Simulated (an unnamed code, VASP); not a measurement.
# Cross-check of AgI between VASP and the unnamed code, part 2 of 2

Wanted: the spread between two codes on one cell, functional and k mesh.

VASP 6.6.1 and the unnamed code.

So far: Set-up; VASP: band structure, HSE06.

The database entry behind the starting cell differs from later determinations by our own check (about 0.3 % short), so it need not match the best structure at ambient conditions.

## Step 3: unnamed code: band structure, HSE06

Level of this step: the unnamed code beside VASP: Kohn-Sham DFT, plane waves, HSE06 (unnamed code).

The unnamed code runs on its default PAW (the set named soft_2) files.

The same cell, functional, mesh and smearing now go to the unnamed code, which takes its cutoff from its data sets.

Input file input.yaml:

```yaml
crystal:
  lattice:
    - [0.0, 3.2365, 3.2365]
    - [3.2365, 0.0, 3.2365]
    - [3.2365, 3.2365, 0.0]
  atoms:
    - { symbol: Ag, position: [0.0, 0.0, 0.0] }
    - { symbol: I, position: [0.25, 0.25, 0.25] }
hamiltonian:
  xc: { exchange: pbe, correlation: pbe, exx: { coeff: 0.25, omega: 0.2 } }
  pseudopotentials: { kind: paw }
kpoints:
  mp_grid: { grid: [4, 4, 4] }
  band_path:
    path:
      - [0.0, 0.0, 0.0]
      - [0.5, 0.0, 0.5]
      - [0.5, 0.2, 0.7]
      - [0.4, 0.35, 0.75]
      - [0.15, 0.15, 0.3]
      - [0.2, 0.2, 0.2]
      - [0.55, 0.4, 0.55]
      - [0.6, 0.25, 0.65]
      - [0.5, 0.25, 0.75]
      - [0.5, 0.5, 0.5]
      - [0.375, 0.375, 0.75]
      - [0.5, 0.0, 0.5]
    npoints: 1
scf:
  occupations: { method: gaussian, width: 0.02 }
  n_extra_bands: 7
output:
  forces: true
  stress: true
  eigenvalues: true
  write_density: true
  write_potential: true
  elf: true
  volumetric_format: npy
```

Command:

```sh
dft run input.yaml --threads 4 --pin off --max-ram 9216MiB --backend cpu --events-out ev --progress --plain --runs-dir out
```

Numbers of over 12 decimals in the logs are rounded to 6 here.

The log of the run:

```text
Warning: output.stress: scf.convergence.dr2_threshold = 1e-7 eV (the SCF's general default) is looser than the 2e-10 eV advised for a printed stress (1e-10 eV for each atom of the cell: 2). What an SCF threshold leaves in a stress goes as its square root, and in the free energy as the threshold itself, and one threshold admits the most on a small cell: [figures from the program's tests cut] Set scf.convergence.dr2_threshold to 2e-10 eV or tighter. The threshold is an SCF's pass mark: one that does not reach it within its budget of iterations ends unconverged, or closes short of it on a stop that the run arms, and scf.convergence.dr2_threshold's page says what that costs each kind of run
Warning: output.stress: scf.exx.energy_threshold = 1e-6 eV is looser than the 2e-8 eV advised for a stress under a hybrid functional (1e-8 eV for each atom of the cell: 2). Every SCF of the exchange loop can meet its threshold on dr2 while the loop round them stops early: no threshold on dr2 bounds what that leaves in the stress. Set scf.exx.energy_threshold to 2e-8 eV or tighter. The threshold is the loop's pass mark: a loop that does not reach it within its budget of cycles ends unconverged, and scf.exx.energy_threshold's page has the law
scf.n_extra_bands = 7 over 18 filled bands (N_el = 36.0): the run solves 25 bands
Engine: dft, aarch64-unknown-linux-gnu
Pseudopotentials: kind: paw
Pseudopotential: Ag, paw, valence charge 19, recommended cutoff 420 eV (normal), Ag.paw
Pseudopotential: I, paw, valence charge 17, recommended cutoff 420 eV (normal), I.paw
Functional definition: unnamed
  parameter a_1 = 0.25
  parameter omega_1 = 0.2/angstrom
  exchange = pbe_x + (-a_1)*pbe_x_sr(omega_1) + a_1*exact_x_sr(omega_1)
  correlation = pbe_c
Crystal: 2 atoms, lattice volume = 67.804 Å³
Basis set: ecut = 420 eV, 1363 PW (Γ), exchange–correlation on 64×64×64 points (8 copies of the dense FFT grid, shifted against one another)
Bands: 25, of which v1, the nominal top of the filled ones, is band 18 counted from 1 (17 counted from 0)
Symmetry: 24 space group operations
Space group: F-43m (ITA 216), of the structure as read, at distance tolerance 4.1e-5 Å
k-points: 8 of 64 (time reversal used)
Non-local potential: Ag, projectors of the file, l = 0: 3, l = 1: 2, l = 2: 2, l = 3: 1
Non-local potential: I, projectors of the file, l = 0: 2, l = 1: 2, l = 2: 2, l = 3: 2
PAW form: soft (Blöchl's): semilocal exchange-correlation on the pseudo side does not see the compensation charge
PAW frozen core: Ag, regenerated for the run's functional, and the local potential with it (the file was generated under x = pbe(κ = 0.804, μ = 0.219515), c = pbe(β = 0.066725))
PAW frozen core: I, regenerated for the run's functional, and the local potential with it (the file was generated under x = pbe(κ = 0.804, μ = 0.219515), c = pbe(β = 0.066725))
PAW one-centre angular grid: Ag, 590 points (default); XC on 96 Gauss nodes
PAW one-centre angular grid: I, 590 points (default); XC on 96 Gauss nodes
Initial density: superposition of atomic densities (neutral atoms: chi_scale 0, normalization atom), corrected by the library's trained network
Initial wavefunctions: pseudopotential atomic-orbital guess
Functional: x = pbe(κ = 0.804, μ = 0.219515), c = pbe(β = 0.066725), warm-up for x = pbe(κ = 0.804, μ = 0.219515) + 0.25 (exact − pbe) at short range (hse, ω = 0.2 Å⁻¹), c = pbe(β = 0.066725)
SCF iter   1: F=—  HF=-15103.954751 eV  |F-HF|=—  |Δ(HF+E_count)|=         —  Δρ=1.08e-3  dr2=7.31e-4  ethr=1.77e-3  ⟨swp⟩=11.6  Hψ=962  notcnv=0
preconditioner: auto → none  [insulator: Δε(μ)=1.328 eV  Ē_g=11.714 eV  σ=0.020 eV  W_gap=1.00  n_scr=14 (ndim 8)  ℏωp=19.1 eV  f_vac=0.216  D(μ)=0.00/eV (n_scr^D=0)]
iter 2 solved again at ethr=1.58e-7 eV; its pass at ethr=2.03e-6 eV (dr2=5.70e-5 eV) is discarded
SCF iter   2: F=-15103.955032 eV  HF=-15103.954973 eV  |F-HF|=5.86e-5  |Δ(HF+E_count)|=   2.23e-4  Δρ=3.09e-4  dr2=5.79e-5  ethr=1.58e-7  ⟨swp⟩=2.2  Hψ=966  notcnv=0  defer=3
SCF 1 stopped early in 2 iterations: F = -15103.955032 eV  dr2 = 5.79e-5
  greatest PAW one-centre occupation: 1.000 electrons in one spin orbital (limit 2), on the Ag atom at site 0 (counted from 0), in its partial waves of l = 0
Initial density: handed on by an earlier stage of this run
Initial wavefunctions: those handed on with the density
Functional: x = pbe(κ = 0.804, μ = 0.219515) + 0.25 (exact − pbe) at short range (hse, ω = 0.2 Å⁻¹), c = pbe(β = 0.066725)
Exchange kernel: α = 0.2500, screened, ω = 0.2000 Å⁻¹, Wigner–Seitz truncation, v(0) = 1120.6209 eV·Å³, q-mesh 4×4×4, nearest image of the exchange supercell L = 18.31 Å, pair-density grid 18×18×18, without the augmentation charges, whose exchange is taken in its separable form by FFT convolution over the k-point mesh (sized by the pseudopotential files, 25×25×25 at the most), smooth part of the exact exchange by density-matrix convolution
Frozen-core exchange: fock
SCF iter   1: F=—  HF=-15112.135010 eV  |F-HF|=—  |Δ(HF+E_count)|=         —  Δρ=7.62e-3  dr2=4.58e-2  ethr=1.61e-6  ⟨swp⟩=7.6  Hψ=901  notcnv=0
preconditioner: auto → none  [insulator: Δε(μ)=2.522 eV  Ē_g=13.578 eV  σ=0.020 eV  W_gap=1.00  n_scr=14 (ndim 8)  ℏωp=19.1 eV  f_vac=0.216  D(μ)=0.00/eV (n_scr^D=0)]
SCF iter   2: F=—  HF=-15112.124243 eV  |F-HF|=—  |Δ(HF+E_count)|=   1.08e-2  Δρ=3.53e-3  dr2=6.52e-3  ethr=1.61e-6  ⟨swp⟩=4.2  Hψ=634  notcnv=0
SCF iter   3: F=—  HF=-15112.129598 eV  |F-HF|=—  |Δ(HF+E_count)|=   5.36e-3  Δρ=1.51e-3  dr2=1.24e-3  ethr=1.61e-6  ⟨swp⟩=4.5  Hψ=612  notcnv=0
SCF iter   4: F=—  HF=-15112.129418 eV  |F-HF|=—  |Δ(HF+E_count)|=   1.80e-4  Δρ=6.99e-4  dr2=2.16e-4  ethr=1.61e-6  ⟨swp⟩=2.8  Hψ=361  notcnv=0
SCF iter   5: F=—  HF=-15112.129790 eV  |F-HF|=—  |Δ(HF+E_count)|=   3.72e-4  Δρ=3.88e-4  dr2=8.91e-5  ethr=4.96e-7  ⟨swp⟩=3.6  Hψ=446  notcnv=0  defer=1
SCF iter   6: F=-15112.129764 eV  HF=-15112.129764 eV  |F-HF|=2.29e-7  |Δ(HF+E_count)|=   2.58e-5  Δρ=3.15e-5  dr2=3.34e-6  ethr=2.39e-7  ⟨swp⟩=3.0  Hψ=410  notcnv=0
SCF 2 stopped early in 6 iterations: F = -15112.129764 eV  dr2 = 3.34e-6
  greatest PAW one-centre occupation: 1.001 electrons in one spin orbital (limit 2), on the Ag atom at site 0 (counted from 0), in its partial waves of l = 0
hybrid outer 1: dexx = +8.397e-3 eV, tail = 2.80e-5 eV
Exchange kernel: α = 0.2500, screened, ω = 0.2000 Å⁻¹, Wigner–Seitz truncation, v(0) = 1120.6209 eV·Å³, q-mesh 4×4×4, nearest image of the exchange supercell L = 18.31 Å, pair-density grid 18×18×18, without the augmentation charges, whose exchange is taken in its separable form by FFT convolution over the k-point mesh (sized by the pseudopotential files, 25×25×25 at the most), smooth part of the exact exchange by density-matrix convolution
Frozen-core exchange: fock
SCF iter   1: F=—  HF=-15112.129791 eV  |F-HF|=—  |Δ(HF+E_count)|=         —  Δρ=4.33e-5  dr2=9.31e-7  ethr=3.89e-7  ⟨swp⟩=5.9  Hψ=520  notcnv=0
preconditioner: auto → none  [insulator: Δε(μ)=2.518 eV  Ē_g=13.454 eV  σ=0.020 eV  W_gap=1.00  n_scr=14 (ndim 8)  ℏωp=19.1 eV  f_vac=0.223  D(μ)=0.00/eV (n_scr^D=0)]
SCF iter   2: F=—  HF=-15112.129791 eV  |F-HF|=—  |Δ(HF+E_count)|=   1.31e-7  Δρ=1.49e-5  dr2=8.75e-8  ethr=2.05e-9  ⟨swp⟩=3.5  Hψ=452  notcnv=0
SCF iter   3: F=-15112.129791 eV  HF=-15112.129791 eV  |F-HF|=1.22e-9  |Δ(HF+E_count)|=   1.44e-7  Δρ=2.82e-6  dr2=2.80e-9  ethr=1.98e-10  ⟨swp⟩=3.9  Hψ=447  notcnv=0  defer=5
SCF 3 converged in 3 iterations: F = -15112.129791 eV  dr2 = 2.80e-9
  Residual-converged pass: ⟨swp⟩=3.1  Hψ=431  notcnv=0  max |occ|·‖R‖ = 2.2e-6 eV (tolerance 2.4e-6 eV)  dr2=2.81e-9  dr2_onsite=6.76e-10  max |Δocc| = 0.0e0
hybrid outer 2: dexx = +3.018e-7 eV, tail = 2.37e-8 eV, Δε = 3.18e-3 eV (about 1.11e-4 eV left of the loop's levels)
NSCF: frozen V_eff on 12 k-points
hybrid SCF converged: 2 outer / 9 inner (+2 warm-up), last move |dexx| = 3.02e-7 eV, tail = 2.37e-8 eV
Stability not checked: this state was not tested for a lower state beside it, because the functional holds exact exchange (a hybrid, or Hartree-Fock), whose exchange loop this test does not read (fock_operator; see scf.lower_state_search)
Free energy (F): -15112.129791 eV
Frozen-core exchange: fock
Harris-Foulkes:  -15112.129791 eV  (|F-HF|=1.22e-9)
Internal energy: -15112.129791 eV  (E = F + TS)
E sigma→0 (E₀):  -15112.129791 eV
Fermi energy:    7.472266 eV
--- Per-component energies (eV) ---
  E_band       = -861.213550
  E_kinetic    = 718.539496
  E_local      = -5495.501772  (includes V_loc(G=0)·N_el)
  E_nonlocal   = -6.764459
  E_hartree    = 2605.715992
  E_xc         = -249.477245
  E_vxc        = -287.317819  (∫ρ·V_xc dr)
  E_exx        = -131.058848  (= α·E_x^exact, valence–valence)
  E_paw        = -8661.638239  (= ΣΔE_a)
  E_vpaw       = -739.481966  (= ΣTr[D̂ρ^β])
  E_aug_tail   = 0.000286  (compensation charges beyond the density's cutoff)
  E_ewald      = -3891.008651
  E_core_change = -0.936351  (= ΣΔE_core)
  E_smearing   = -0.000000  (= −TS)
  E_closure    = 0.000000  (closes the sum)
  Σ components = -15112.129791   (vs F -15112.129791, Δ=0.00e0)
--- Forces (eV/Å), atoms counted from 1 ---
  atom   1  Ag     0.00000000     0.00000000    -0.00000000
  atom   2  I     -0.00000000     0.00000000     0.00000000
  max |Σ_I F_I| component: 2.39e-18 eV/Å
--- Stress (GPa, compression-positive) ---
        2.178943      -0.000000      -0.000000
       -0.000000       2.178943       0.000000
       -0.000000       0.000000       2.178943
  P = ⅓ Tr σ = 2.1789 GPa (21.789 kbar)
--- Band table (eV; the first three rows and the last of 8) ---
  k-point 0: bands = [... 14 lower, 2.4060, 6.2132, 6.2132, 6.2132, 8.7311, 13.1546, 13.1546, 13.1546, ... 3 higher]
  k-point 1: bands = [... 14 lower, 2.4024, 4.2996, 5.8117, 5.8117, 10.0208, 13.0954, 13.6393, 13.6393, ... 3 higher]
  k-point 2: bands = [... 14 lower, 2.4333, 2.5618, 5.4258, 5.4258, 10.1648, 13.6237, 13.6237, 14.6299, ... 3 higher]
  k-point 7: bands = [... 14 lower, 2.7402, 2.8500, 3.9152, 4.3283, 12.3702, 12.4570, 13.8666, 14.3699, ... 3 higher]
```

Run time: 24 s. Hardware: 4 threads of Arm Neoverse V1, shared host; peak memory 0.9 GiB; 88 s of CPU time.

## Step 4: Differences

Known differences besides the PAW data sets themselves: exact exchange at q = 0 is treated differently, which shows on coarse meshes; VASP keeps PBE cores, the unnamed code makes them for the functional; the data sets hold 36 valence electrons in the unnamed code (default PAW (the set named soft_2) files) and 18 in VASP; the cutoff is 420 eV in the unnamed code and 400 eV in VASP; VASP takes a coarser grid for exact exchange (PRECFOCK = Fast). Total energies have different zeros and are not compared.

Both answers:

| quantity | unnamed code | VASP | difference |
| --- | --- | --- | --- |
| gap over the path points (eV) | 2.518 | 2.492 | +0.026 |

Levels at points of the path, from each program's valence-band top (eV; 4 filled, then empty):

| k (reciprocal lattice) | unnamed code | VASP |
| --- | --- | --- |
| 0.000 0.000 0.000 | -3.81 0.00 0.00 0.00 2.52 6.94 6.94 | -3.78 0.00 0.00 0.00 2.49 6.92 6.92 |
| 0.500 0.000 0.500 | -3.66 -3.02 -1.96 -1.96 4.58 5.02 9.85 | -3.64 -3.01 -1.96 -1.96 4.57 5.01 9.86 |
| 0.500 0.200 0.700 | -3.49 -3.34 -2.26 -1.89 5.93 5.99 8.07 | -3.47 -3.33 -2.26 -1.89 5.92 5.99 8.05 |
| 0.400 0.350 0.750 | -3.57 -3.44 -2.27 -1.60 5.13 6.22 8.74 | -3.55 -3.42 -2.26 -1.60 5.12 6.21 8.73 |
| 0.150 0.150 0.300 | -3.79 -1.64 -0.86 -0.27 4.09 6.50 7.43 | -3.77 -1.64 -0.86 -0.27 4.07 6.49 7.41 |
| 0.200 0.200 0.200 | -3.81 -1.42 -0.28 -0.28 3.59 6.70 7.33 | -3.79 -1.42 -0.28 -0.28 3.57 6.69 7.31 |
| 0.550 0.400 0.550 | -3.77 -3.59 -1.34 -0.98 4.62 6.76 7.86 | -3.75 -3.57 -1.34 -0.98 4.61 6.75 7.84 |
| 0.600 0.250 0.650 | -3.57 -3.44 -2.27 -1.60 5.13 6.22 8.74 | -3.55 -3.42 -2.26 -1.60 5.12 6.21 8.73 |
| 0.500 0.250 0.750 | -3.47 -3.36 -2.30 -1.89 6.16 6.24 7.65 | -3.45 -3.35 -2.30 -1.88 6.15 6.24 7.64 |
| 0.500 0.500 0.500 | -3.78 -3.65 -0.79 -0.79 3.95 7.41 7.41 | -3.76 -3.63 -0.79 -0.79 3.94 7.39 7.39 |

Among the levels compared (up to four filled and three empty ones at each point), filled levels agree within 23 meV and empty ones within 26 meV.

## Step 5: Results

| Property | Result |
| --- | --- |
| difference in gap over the path points (band structure, HSE06) | 0.026 eV |

**Reading.** The difference in gap over the path points is 0.026 eV (band structure, HSE06), within the 0.08 eV picked in this series as the mark of a large difference. Differences of this kind measure data sets and numerical settings, not the functional's error against experiment.

[Lines on the potential files, build, host, timing and source positions are cut from VASP's logs without a mark.]

[Logs are printed without paths, hosts, clocks, repeated set-up lines and the standing remarks that a program may print on its own settings, such as how far it seeks lower states.]

[Hosts, paths, dates, database ids (printed as entryN), source tags and the programs' standing remarks are cut or masked in the printed files.]
